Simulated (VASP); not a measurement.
# Rb2LiTlCl6 (Fm-3m) in VASP: single point with PBEsol

Aim: the single point of Rb2LiTlCl6 with PBEsol.

Program: VASP 6.6.1. These are calculated values, not measurements. Logs are shortened: lines on timing, memory, paths and dates and some standing lists are left out, and cuts for length are marked.

## 1. The cell of the first run

It takes space group Fm-3m (No. 225, cubic). Conventional cell: a = 10.454 Å, b = 10.454 Å, c = 10.454 Å, α = 90.00°, β = 90.00°, γ = 90.00°. Rb (site symmetry -43m) has 12 Cl at 3.70 Å and 4 Li at 4.53 Å and 4 Tl at 4.53 Å within 4.9 Å. Within 3.4 Å of Li (site symmetry m-3m) lie 6 Cl at 2.60 Å. Tl (site symmetry m-3m) has 6 Cl at 2.62 Å within 3.5 Å. Cl (site symmetry 4mm) has 1 Li at 2.60 Å and 1 Tl at 2.62 Å within 3.4 Å.

## 2. Single point, PBEsol

File INCAR:

```
SYSTEM = Rb2LiTlCl6
PREC     = Accurate       ! precision mode
ENCUT    = 520            ! plane-wave cutoff, eV
EDIFF    = 1E-6           ! SCF threshold, eV
ISMEAR   = 0              ! smearing method
SIGMA    = 0.01           ! smearing width, eV
LREAL    = .False.        ! projectors in reciprocal space
LASPH    = .True.         ! aspherical terms in the spheres
NELM     = 60             ! most SCF steps
ALGO     = Normal         ! electronic algorithm
ISIF     = 2              ! what is computed and relaxed
LWAVE    = .False.        ! write WAVECAR
LCHARG   = .False.        ! write CHGCAR
GGA      = PS             ! functional
NBANDS   = 49             ! bands
```

File KPOINTS:

```
Automatic mesh
0
Gamma
  3 3 3
  0 0 0
```

File POSCAR:

```
Rb2LiTlCl6
1.0
    0.0000000000      5.2267930000      5.2267930000
    5.2267930000      0.0000000000      5.2267930000
    5.2267930000      5.2267930000      0.0000000000
Rb Li Tl Cl
2 1 1 6
Direct
    0.7500000000      0.7500000000      0.7500000000
    0.2500000000      0.2500000000      0.2500000000
    0.5000000000      0.5000000000      0.5000000000
    0.0000000000      0.0000000000      0.0000000000
    0.7490670000      0.2509330000      0.2509330000
    0.2509330000      0.2509330000      0.7490670000
    0.2509330000      0.7490670000      0.7490670000
    0.2509330000      0.7490670000      0.2509330000
    0.7490670000      0.2509330000      0.7490670000
    0.7490670000      0.7490670000      0.2509330000
```

Potentials or basis: VASP PAW PBE potentials, release 64 (Rb_sv, Li_sv, Tl_d, Cl).

Command:

```bash
$ cat potpaw_PBE.64/Rb_sv/POTCAR potpaw_PBE.64/Li_sv/POTCAR potpaw_PBE.64/Tl_d/POTCAR potpaw_PBE.64/Cl/POTCAR > POTCAR
$ mpirun -np 1 vasp_std > vasp.out
```

OUTCAR:

```text
SYSTEM = Rb2LiTlCl6
   PREC = Accurate
   ENCUT = 520
   EDIFF = 1E-6
   ISMEAR = 0
   LREAL = .False.
   LASPH = .True.
   NELM = 60
   ISIF = 2
   GGA = PS

 ion  position               nearest neighbor table
   1  0.750  0.750  0.750-   6 3.70   7 3.70   8 3.70   5 3.70   6 3.70   9 3.70   5 3.70   8 3.70
                            10 3.70   7 3.70   9 3.70  10 3.70   4 4.53   4 4.53   4 4.53   4 4.53
   2  0.250  0.250  0.250-   5 3.70   6 3.70   8 3.70   6 3.70   7 3.70   9 3.70   7 3.70   8 3.70
                            10 3.70   5 3.70   9 3.70  10 3.70   4 4.53   4 4.53   4 4.53   4 4.53
   3  0.500  0.500  0.500-   5 2.60   6 2.60   7 2.60   8 2.60   9 2.60  10 2.60
   4  0.000  0.000  0.000-   5 2.62   6 2.62   7 2.62   8 2.62   9 2.62  10 2.62   1 4.53   2 4.53
                             2 4.53   1 4.53   1 4.53   1 4.53   2 4.53   2 4.53
   5  0.749  0.251  0.251-   3 2.60   4 2.62   2 3.70   2 3.70   1 3.70   1 3.70
   6  0.251  0.251  0.749-   3 2.60   4 2.62   2 3.70   2 3.70   1 3.70   1 3.70
   7  0.251  0.749  0.749-   3 2.60   4 2.62   1 3.70   2 3.70   2 3.70   1 3.70
   8  0.251  0.749  0.251-   3 2.60   4 2.62   2 3.70   2 3.70   1 3.70   1 3.70
   9  0.749  0.251  0.749-   3 2.60   4 2.62   1 3.70   2 3.70   2 3.70   1 3.70
  10  0.749  0.749  0.251-   3 2.60   4 2.62   1 3.70   2 3.70   2 3.70   1 3.70

  LATTYP: Found a face centered cubic cell.
 ALAT       =    10.4535860000

  Lattice vectors:

 A1 = (   0.0000000000,   5.2267930000,   5.2267930000)
 A2 = (   5.2267930000,   0.0000000000,   5.2267930000)
 A3 = (   5.2267930000,   5.2267930000,   0.0000000000)

Analysis of symmetry for initial positions (statically):
=====================================================================
 Subroutine PRICEL returns:
 Original cell was already a primitive cell.

 Routine SETGRP: Setting up the symmetry group for a
 face centered cubic supercell.

 Subroutine GETGRP returns: Found 48 space group operations
 (whereof 48 operations were pure point group operations)
 out of a pool of 48 trial point group operations.

The static configuration has the point symmetry O_h .

Analysis of symmetry for dynamics (positions and initial velocities):
=====================================================================
 Subroutine PRICEL returns:
 Original cell was already a primitive cell.

 Routine SETGRP: Setting up the symmetry group for a
 face centered cubic supercell.

 Subroutine GETGRP returns: Found 48 space group operations
 (whereof 48 operations were pure point group operations)
 out of a pool of 48 trial point group operations.

The dynamic configuration has the point symmetry O_h .

 Subroutine INISYM returns: Found 48 space group operations
 (whereof 48 operations are pure point group operations),
 and found     1 'primitive' translations

----------------------------------------------------------------------------------------

                                     Primitive cell

  volume of cell :     285.5853

  direct lattice vectors                    reciprocal lattice vectors
     0.000000000  5.226793000  5.226793000    -0.095660953  0.095660953  0.095660953
     5.226793000  0.000000000  5.226793000     0.095660953 -0.095660953  0.095660953
     5.226793000  5.226793000  0.000000000     0.095660953  0.095660953 -0.095660953

  length of vectors
     7.391801548  7.391801548  7.391801548     0.165689631  0.165689631  0.165689631

  position of ions in fractional coordinates (direct lattice)
     0.750000000  0.750000000  0.750000000
     0.250000000  0.250000000  0.250000000
     0.500000000  0.500000000  0.500000000
     0.000000000  0.000000000  0.000000000
     0.749067000  0.250933000  0.250933000
     0.250933000  0.250933000  0.749067000
     0.250933000  0.749067000  0.749067000
     0.250933000  0.749067000  0.250933000
     0.749067000  0.250933000  0.749067000
     0.749067000  0.749067000  0.250933000

  ion indices of the primitive-cell ions
   primitive index   ion index
                 1           1
                 2           2
                 3           3
                 4           4
                 5           5
                 6           6
                 7           7
                 8           8
                 9           9
                10          10

----------------------------------------------------------------------------------------

 KPOINTS: Automatic mesh

Automatic generation of k-mesh.
 Grid dimensions read from file:
 generate k-points for:    3    3    3

 Generating k-lattice:

  Cartesian coordinates                     Fractional coordinates (reciprocal lattice)
    -0.031886984  0.031886984  0.031886984     0.333333333  0.000000000  0.000000000
     0.031886984 -0.031886984  0.031886984     0.000000000  0.333333333  0.000000000
     0.031886984  0.031886984 -0.031886984     0.000000000  0.000000000  0.333333333

  Length of vectors
     0.055229877  0.055229877  0.055229877

  Shift w.r.t. Gamma in fractional coordinates (k-lattice)
     0.000000000  0.000000000  0.000000000

 Subroutine IBZKPT returns following result:
 ===========================================

 Found      4 irreducible k-points:

 Following reciprocal coordinates:
            Coordinates               Weight
  0.000000  0.000000  0.000000      1.000000
  0.333333  0.000000  0.000000      8.000000
  0.333333  0.333333  0.000000      6.000000
 -0.333333  0.333333  0.000000     12.000000
   k-points           NKPTS =      4   k-points in BZ     NKDIM =      4   number of bands    NBANDS=     49
   number of dos      NEDOS =    301   number of ions     NIONS =     10
   total plane-waves  NPLWV = 175616
   dimension x,y,z NGX =    56 NGY =   56 NGZ =   56
   dimension x,y,z NGXF=   112 NGYF=  112 NGZF=  112
   ions per type =               2   1   1   6
   NGX,Y,Z   is equivalent  to a cutoff of  12.59, 12.59, 12.59 a.u.
   NGXF,Y,Z  is equivalent  to a cutoff of  25.19, 25.19, 25.19 a.u.
 SYSTEM =  Rb2LiTlCl6
   PREC   = accura    normal or accurate (medium, high low for compatibility)
   ISTART =      0    job   : 0-new  1-cont  2-samecut
   ICHARG =      2    charge: 1-file 2-atom 10-const
   ISPIN  =      1    spin polarized calculation?
   LNONCOLLINEAR =      F non collinear calculations
   LSORBIT =      F    spin-orbit coupling
   LASPH  =      T    aspherical Exc in radial PAW
   ENCUT  =  520.0 eV  38.22 Ry    6.18 a.u.  13.74 13.74 13.74*2*pi/ulx,y,z
   NELM   =     60;   NELMIN=  2; NELMDL= -5     # of ELM steps
   EDIFF  = 0.1E-05   stopping-criterion for ELM
   LREAL  =      F    real-space projection
   EDIFFG = 0.1E-04   stopping-criterion for IOM
   NSW    =      0    number of steps for IOM
   IBRION =     -1    ionic relax: 0-MD 1-quasi-New 2-CG
   NFREE  =      0    steps in history (QN), initial steepest desc. (CG)
   ISIF   =      2    stress and relaxation
   ISYM   =      2    0-nonsym 1-usesym 2-fastsym
   POTIM  = 0.5000    time-step for ionic-motion
   TEBEG  =    0.0;   TEEND  =   0.0 temperature during run
   PSTRESS=    0.0 pullay stress
   NELECT =      76.0000    total number of electrons
   NUPDOWN=      -1.0000    fix difference up-down
   EMIN   =  10.00;   EMAX   =-10.00  energy-range for DOS
   EFERMI =   0.00;   METHOD = LEGACY
   ISMEAR =     0;   SIGMA  =   0.01  broadening in eV -4-tet -1-fermi 0-gaus
   EFERMI_NEDOS =   21; number of points for ismear=-14 and -15
   IALGO  =     38    algorithm
   IMIX   =      4    mixing-type and parameters
     AMIX     =   0.40;   BMIX     =  1.00
     AMIX_MAG =   1.60;   BMIX_MAG =  1.00
  volume/ion in A,a.u.               =      28.56       192.72
  Fermi-wavevector in a.u.,A,eV,Ry     =   1.053014  1.989908 15.086658  1.108838
  Thomas-Fermi vector in A             =   2.188119
   LORBIT       =      0    0 simple, 1 ext, 2 COOP (PROOUT), +10 PAW based schemes
   GGA     = PS    functional components
   LHFCALC =     F    Hartree Fock is set to
   AEXX    =    0.0000 exact exchange contribution
   IVDW    =     0    specifies the selected vdW correction
   LEPSILON=     F    determine dielectric tensor
   LRPA    =     F    only Hartree local field effects (RPA)
 non-spin polarized calculation
 Gauss-broadening in eV      SIGMA  =   0.01
  energy-cutoff  :      520.00
  volume of cell :      285.59
 maximum number of plane-waves:      7727
   NGX = 27   NGY = 27   NGZ = 27

 number of electron      76.0000007 magnetization

 Free energy of the ion-electron system (eV)
  ---------------------------------------------------
  ext. energy  EPLUGINS =         0.00000000
  ---------------------------------------------------
  free energy    TOTEN  =       -32.99465333 eV

  energy without entropy =      -32.99465333  energy(sigma->0) =      -32.99465333

 E-fermi :  -0.3642     XC(G=0):  -8.2071

 val. band max:       -0.5126912660   @ k =   0.0000   0.0000   0.0000
 cond. band min:       0.9362055128   @ k =   0.0000   0.0000   0.0000
 fundamental gap:      1.4488967788
 Fermi energy:        -0.3642070938

 k-point     1 :       0.0000    0.0000    0.0000
  band No.  band energies     occupation
      1     -44.0125      2.00000
      2     -24.8043      2.00000
      3     -24.8013      2.00000
      4     -13.8511      2.00000
      5     -13.3729      2.00000
      6     -13.3729      2.00000
[... 41 lines left out ...]
     48       7.4862      0.00000
     49       7.4862      0.00000

 k-point     2 :       0.3333    0.0000    0.0000
  band No.  band energies     occupation
      1     -44.0125      2.00000
      2     -24.8035      2.00000
      3     -24.8020      2.00000
      4     -13.7638      2.00000
      5     -13.4447      2.00000
      6     -13.4378      2.00000
[... 41 lines left out ...]
     48       8.0327      0.00000
     49       8.0330      0.00000

 k-point     3 :       0.3333    0.3333    0.0000
  band No.  band energies     occupation
      1     -44.0125      2.00000
      2     -24.8034      2.00000
      3     -24.8020      2.00000
      4     -13.7487      2.00000
      5     -13.5125      2.00000
      6     -13.3693      2.00000
[... 41 lines left out ...]
     48       8.1797      0.00000
     49       8.3434      0.00000

 k-point     4 :      -0.3333    0.3333    0.0000
  band No.  band energies     occupation
      1     -44.0124      2.00000
      2     -24.8027      2.00000
      3     -24.8027      2.00000
      4     -13.6841      2.00000
      5     -13.5668      2.00000
      6     -13.4388      2.00000
[... 41 lines left out ...]
     48       7.9959      0.00000
     49       8.5178      0.00000

------------------------ aborting loop because EDIFF is reached ----------------------------------------

  FORCE on cell =-STRESS in cart. coord.  units (eV):
  Direction    XX          YY          ZZ          XY          YZ          ZX
  --------------------------------------------------------------------------------------
  -------------------------------------------------------------------------------------
  Total       -2.9438796     -2.9438796     -2.9438796     -0.0000000      0.0000000     -0.0000000
  in kB      -16.5156140    -16.5156140    -16.5156140     -0.0000000      0.0000000     -0.0000000
  external PRESSURE =     -16.5156140 kB  Pullay stress =       0.0000000 kB

 VOLUME and BASIS-vectors are now :
 -----------------------------------------------------------------------------
  energy-cutoff  :      520.00
  volume of cell :      285.59
      direct lattice vectors                 reciprocal lattice vectors
     0.000000000  5.226793000  5.226793000    -0.095660953  0.095660953  0.095660953
     5.226793000  0.000000000  5.226793000     0.095660953 -0.095660953  0.095660953
     5.226793000  5.226793000  0.000000000     0.095660953  0.095660953 -0.095660953

 POSITION                                       TOTAL-FORCE (eV/Angst)
 -----------------------------------------------------------------------------------
      7.84019      7.84019      7.84019        -0.000000      0.000000     -0.000000
      2.61340      2.61340      2.61340        -0.000000      0.000000     -0.000000
      5.22679      5.22679      5.22679        -0.000000      0.000000     -0.000000
      0.00000      0.00000      0.00000        -0.000000      0.000000     -0.000000
      2.62315      5.22679      5.22679        -0.145948      0.000000     -0.000000
      5.22679      5.22679      2.62315        -0.000000      0.000000     -0.145948
      7.83044      5.22679      5.22679         0.145948      0.000000     -0.000000
      5.22679      2.62315      5.22679        -0.000000     -0.145948     -0.000000
      5.22679      7.83044      5.22679        -0.000000      0.145948     -0.000000
      5.22679      5.22679      7.83044        -0.000000      0.000000      0.145948
 -----------------------------------------------------------------------------------
    total drift:                                0.000000      0.000000      0.000000

  FREE ENERGIE OF THE ION-ELECTRON SYSTEM (eV)
  ---------------------------------------------------
  free  energy   TOTEN  =       -32.9946533294 eV

  energy  without entropy=      -32.9946533294  energy(sigma->0) =      -32.99465333
```

It took 98 s on 1 thread of AMD EPYC 7R43 (Zen 3), shared host; peak memory 0.41 GiB.

Results:

- Free energy: -32.9947 eV
- Largest force: 0.146 eV/Å
- Band gap on the k mesh: 1.45 eV

Forces in eV/Å, atoms in the order of the input:
```
Rb   0.000  0.000  0.000
Rb   0.000  0.000  0.000
Li   0.000  0.000  0.000
Tl   0.000  0.000  0.000
Cl  -0.146  0.000  0.000
Cl   0.000  0.000 -0.146
Cl   0.146  0.000  0.000
Cl   0.000 -0.146  0.000
Cl   0.000  0.146  0.000
Cl   0.000  0.000  0.146
```

Caveat: the cutoff is under 1.25 times the usual one of these potentials, so pressure, stress and relaxed cells hold a basis-set (Pulay) error; the PAW data sets were made with another functional, which shifts forces and pressure a little; spin-orbit coupling is left out, which moves the levels of the heavy elements.
